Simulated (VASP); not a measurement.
# ErAs (Fm-3m) in VASP: a series of runs, part 2 of 2

VASP 6.6.1. Earlier steps stand in the parts before.

## 3. Single point, PBE, collinear spin, ferromagnetic start

File run.py:

```python
from ase.calculators.vasp import Vasp
from ase.dft.bandgap import bandgap
from ase.io import read

atoms = read('ErAs.cif', primitive_cell=True, subtrans_included=False)
atoms.set_initial_magnetic_moments([3.0, 0.0])
calc = Vasp(
    directory='calc',
    xc='pbe',
    pp='PBE',
    setups={'base': 'minimal', 'Er': '_3', 'As': '_d'},
    prec='Accurate',
    encut=600,
    ediff=1e-06,
    ismear=0,
    sigma=0.05,
    lreal=False,
    lasph=True,
    nelm=120,
    algo='Normal',
    isif=2,
    lwave=False,
    lcharg=False,
    ispin=2,
    lorbit=11,
    lmaxmix=6,
    kpts=[8, 8, 8],
    gamma=True,
    nbands=23,
)
atoms.calc = calc

print('energy (eV):', atoms.get_potential_energy())
print('free energy (eV):', atoms.get_potential_energy(force_consistent=True))
print('forces (eV/A):')
print(atoms.get_forces())
print('stress (eV/A^3, Voigt):', atoms.get_stress())
print('Fermi level (eV):', calc.get_fermi_level())
print('moment (muB):', atoms.get_magnetic_moment())
print('site moments (muB):', atoms.get_magnetic_moments())
gap, top, bottom = bandgap(calc)
print('band gap (eV):', gap, 'from (spin, k, band)', top, 'to', bottom)
```

File ErAs.cif:

```cif
data_ErAs
_cell_length_a 5.73200000
_cell_length_b 5.73200000
_cell_length_c 5.73200000
_cell_angle_alpha 90.00000000
_cell_angle_beta 90.00000000
_cell_angle_gamma 90.00000000
_space_group_name_H-M_alt 'Fm-3m'
_space_group_name_Hall '-F 4 2 3'
_space_group_IT_number 225
loop_
_space_group_symop_operation_xyz
'x,y,z'
'-x,-y,-z'
'-y,x,z'
'y,-x,-z'
'-x,-y,z'
'x,y,-z'
'y,-x,z'
'-y,x,-z'
'x,-y,-z'
'-x,y,z'
'-y,-x,-z'
'y,x,z'
'-x,y,-z'
'x,-y,z'
'y,x,-z'
'-y,-x,z'
'z,x,y'
'-z,-x,-y'
'z,-y,x'
'-z,y,-x'
'z,-x,-y'
'-z,x,y'
'z,y,-x'
'-z,-y,x'
'-z,x,-y'
'z,-x,y'
'-z,-y,-x'
'z,y,x'
'-z,-x,y'
'z,x,-y'
'-z,y,x'
'z,-y,-x'
'y,z,x'
'-y,-z,-x'
'x,z,-y'
'-x,-z,y'
'-y,z,-x'
'y,-z,x'
'-x,z,y'
'x,-z,-y'
'-y,-z,x'
'y,z,-x'
'-x,-z,-y'
'x,z,y'
'y,-z,-x'
'-y,z,x'
'x,-z,y'
'-x,z,-y'
'x,y+1/2,z+1/2'
'-x,-y+1/2,-z+1/2'
'-y,x+1/2,z+1/2'
[... 62 lines left out ...]
'-z+1/2,-x,-y+1/2'
'z+1/2,-y,x+1/2'
'-z+1/2,y,-x+1/2'
'z+1/2,-x,-y+1/2'
'-z+1/2,x,y+1/2'
'z+1/2,y,-x+1/2'
'-z+1/2,-y,x+1/2'
'-z+1/2,x,-y+1/2'
'z+1/2,-x,y+1/2'
'-z+1/2,-y,-x+1/2'
'z+1/2,y,x+1/2'
'-z+1/2,-x,y+1/2'
'z+1/2,x,-y+1/2'
'-z+1/2,y,x+1/2'
'z+1/2,-y,-x+1/2'
'y+1/2,z,x+1/2'
'-y+1/2,-z,-x+1/2'
'x+1/2,z,-y+1/2'
'-x+1/2,-z,y+1/2'
'-y+1/2,z,-x+1/2'
'y+1/2,-z,x+1/2'
'-x+1/2,z,y+1/2'
'x+1/2,-z,-y+1/2'
'-y+1/2,-z,x+1/2'
'y+1/2,z,-x+1/2'
'-x+1/2,-z,-y+1/2'
'x+1/2,z,y+1/2'
'y+1/2,-z,-x+1/2'
'-y+1/2,z,x+1/2'
'x+1/2,-z,y+1/2'
'-x+1/2,z,-y+1/2'
'x+1/2,y+1/2,z'
'-x+1/2,-y+1/2,-z'
'-y+1/2,x+1/2,z'
'y+1/2,-x+1/2,-z'
'-x+1/2,-y+1/2,z'
'x+1/2,y+1/2,-z'
'y+1/2,-x+1/2,z'
'-y+1/2,x+1/2,-z'
'x+1/2,-y+1/2,-z'
'-x+1/2,y+1/2,z'
'-y+1/2,-x+1/2,-z'
'y+1/2,x+1/2,z'
'-x+1/2,y+1/2,-z'
'x+1/2,-y+1/2,z'
'y+1/2,x+1/2,-z'
'-y+1/2,-x+1/2,z'
'z+1/2,x+1/2,y'
'-z+1/2,-x+1/2,-y'
'z+1/2,-y+1/2,x'
'-z+1/2,y+1/2,-x'
'z+1/2,-x+1/2,-y'
'-z+1/2,x+1/2,y'
'z+1/2,y+1/2,-x'
'-z+1/2,-y+1/2,x'
'-z+1/2,x+1/2,-y'
'z+1/2,-x+1/2,y'
'-z+1/2,-y+1/2,-x'
'z+1/2,y+1/2,x'
'-z+1/2,-x+1/2,y'
'z+1/2,x+1/2,-y'
'-z+1/2,y+1/2,x'
'z+1/2,-y+1/2,-x'
'y+1/2,z+1/2,x'
'-y+1/2,-z+1/2,-x'
'x+1/2,z+1/2,-y'
'-x+1/2,-z+1/2,y'
'-y+1/2,z+1/2,-x'
'y+1/2,-z+1/2,x'
'-x+1/2,z+1/2,y'
'x+1/2,-z+1/2,-y'
'-y+1/2,-z+1/2,x'
'y+1/2,z+1/2,-x'
'-x+1/2,-z+1/2,-y'
'x+1/2,z+1/2,y'
'y+1/2,-z+1/2,-x'
'-y+1/2,z+1/2,x'
'x+1/2,-z+1/2,y'
'-x+1/2,z+1/2,-y'
loop_
_atom_site_label
_atom_site_type_symbol
_atom_site_symmetry_multiplicity
_atom_site_Wyckoff_symbol
_atom_site_fract_x
_atom_site_fract_y
_atom_site_fract_z
_atom_site_occupancy
Er1 Er 4 a 0.0000000000 0.0000000000 0.0000000000 1
As1 As 4 b 0.5000000000 0.0000000000 0.0000000000 1
```

Potentials or basis: VASP PAW PBE potentials, release 64 (Er_3, As_d), 4f in core.

On the command line:

```sh
$ python run.py
```

What it wrote:

```text
energy (eV): -12.22081944
free energy (eV): -12.22115003
forces (eV/A):
[[-0. -0. -0.]
 [ 0.  0.  0.]]
stress (eV/A^3, Voigt): [-0.00795724 -0.00795724 -0.00795724 -0.          0.         -0.        ]
Fermi level (eV): 3.17054051
moment (muB): -0.0002529
site moments (muB): [-0. -0.]
band gap (eV): 0.0 from (spin, k, band) (None, None, None) to (None, None, None)
```

OUTCAR:

```text
ENCUT = 600.000000
   EDIFF = 1.00e-06
   GGA = PE
   PREC = Accurate
   ISIF = 2
   ISMEAR = 0
   ISPIN = 2
   LORBIT = 11
   NELM = 120
   LASPH = .TRUE.
   LREAL = .FALSE.

 ion  position               nearest neighbor table
   1  0.000  0.000  0.000-   2 2.87   2 2.87   2 2.87   2 2.87   2 2.87   2 2.87
   2  0.500  0.500  0.500-   1 2.87   1 2.87   1 2.87   1 2.87   1 2.87   1 2.87

  LATTYP: Found a face centered cubic cell.
 ALAT       =     5.7320000000

  Lattice vectors:

 A1 = (   0.0000000000,   2.8660000000,   2.8660000000)
 A2 = (   2.8660000000,   0.0000000000,   2.8660000000)
 A3 = (   2.8660000000,   2.8660000000,   0.0000000000)

Analysis of symmetry for initial positions (statically):
=====================================================================
 Subroutine PRICEL returns:
 Original cell was already a primitive cell.

 Routine SETGRP: Setting up the symmetry group for a
 face centered cubic supercell.

 Subroutine GETGRP returns: Found 48 space group operations
 (whereof 48 operations were pure point group operations)
 out of a pool of 48 trial point group operations.
[... 818 lines left out ...]
  band No.  band energies     occupation
      1     -31.1672      1.00000
      2     -31.1672      1.00000
      3     -31.1513      1.00000
      4     -31.1513      1.00000
      5     -31.1513      1.00000
      6     -21.1163      1.00000
[... 613 lines left out ...]
     22      16.5858      0.00000
     23      18.0354      0.00000

 [... further k-points ...]
[... 5 lines left out ...]
  --------------------------------------------------------------------------------------
  -------------------------------------------------------------------------------------
  Total        0.3746458      0.3746458      0.3746458     -0.0000000      0.0000000     -0.0000000
  in kB       12.7489062     12.7489062     12.7489062     -0.0000000      0.0000000     -0.0000000
  external PRESSURE =      12.7489062 kB  Pullay stress =       0.0000000 kB

 VOLUME and BASIS-vectors are now :
 -----------------------------------------------------------------------------
  energy-cutoff  :      600.00
  volume of cell :       47.08
      direct lattice vectors                 reciprocal lattice vectors
     0.000000000  2.866000000  2.866000000    -0.174459177  0.174459177  0.174459177
     2.866000000  0.000000000  2.866000000     0.174459177 -0.174459177  0.174459177
     2.866000000  2.866000000  0.000000000     0.174459177  0.174459177 -0.174459177

 POSITION                                       TOTAL-FORCE (eV/Angst)
 -----------------------------------------------------------------------------------
      0.00000      0.00000      0.00000        -0.000000     -0.000000     -0.000000
      2.86600      2.86600      2.86600         0.000000      0.000000      0.000000
 -----------------------------------------------------------------------------------
    total drift:                               -0.000000     -0.000000      0.000000

  FREE ENERGIE OF THE ION-ELECTRON SYSTEM (eV)
  ---------------------------------------------------
  free  energy   TOTEN  =       -12.2211500297 eV

  energy  without entropy=      -12.2204888578  energy(sigma->0) =      -12.22081944

 total charge

# of ion       s       p       d       tot
------------------------------------------
    1        0.344   6.750   1.169   8.264
    2        1.444   2.303  10.013  13.761
--------------------------------------------------
tot          1.789   9.053  11.182  22.024

 magnetization (x)

# of ion       s       p       d       tot
------------------------------------------
    1       -0.000  -0.000  -0.000  -0.000
    2        0.000  -0.000  -0.000  -0.000
--------------------------------------------------
tot         -0.000  -0.000  -0.000  -0.000
```

INCAR:

```text
ENCUT = 600.000000
SIGMA = 0.050000
EDIFF = 1.00e-06
ALGO = Normal
GGA = PE
PREC = Accurate
ISIF = 2
ISMEAR = 0
ISPIN = 2
LMAXMIX = 6
LORBIT = 11
NBANDS = 23
NELM = 120
LASPH = .TRUE.
LCHARG = .FALSE.
LWAVE = .FALSE.
LREAL = .FALSE.
MAGMOM = 1*3.0000 1*0.0000
```

Run time: 1.8 min. Hardware: 1 thread of Intel Xeon Platinum 8259CL at 2.50GHz (Skylake/Cascade Lake), shared host; peak memory 0.24 GiB.

Results:

```yaml
Free_energy: -12.2212 eV
Pressure: 1.3 GPa
Band_gap_on_the_k_mesh: none (metal or under the smearing width)
Net_moment: 0.00 μB per cell
Valence_electrons_inside_the_program's_atomic_spheres: Er 8.26; As 13.76
```

Levels at points of the mesh, in eV from the Fermi level:
Spin up:
```csv
k point,band 9,band 10,band 11,band 12,band 13,band 14,band 15,band 16
"(0.00, 0.00, 0.00)",-11.19,0.66,0.66,0.66,1.59,1.59,1.59,2.47
"(0.50, 0.00, 0.00)",-9.52,-4.63,-1.98,-1.98,3.94,4.22,4.22,4.40
"(0.50, 0.50, 0.00)",-10.04,-2.81,-0.63,-0.63,-0.40,3.64,3.67,5.12
```
Spin down:
| k point | band 10 | band 11 | band 12 | band 13 | band 14 | band 15 |
| --- | --- | --- | --- | --- | --- | --- |
| (0.00, 0.00, 0.00) | 0.66 | 0.66 | 0.66 | 1.59 | 1.59 | 1.59 |
| (0.50, 0.00, 0.00) | -4.63 | -1.98 | -1.98 | 3.94 | 4.22 | 4.22 |
| (0.50, 0.50, 0.00) | -2.81 | -0.63 | -0.63 | -0.40 | 3.64 | 3.67 |

Caveat: the magnetic or orbital state may not be the lowest; spin-orbit coupling is left out, which moves the levels of the heavy elements; the 4f electrons are frozen in the core as for a trivalent ion, so they carry no moment and show no levels.
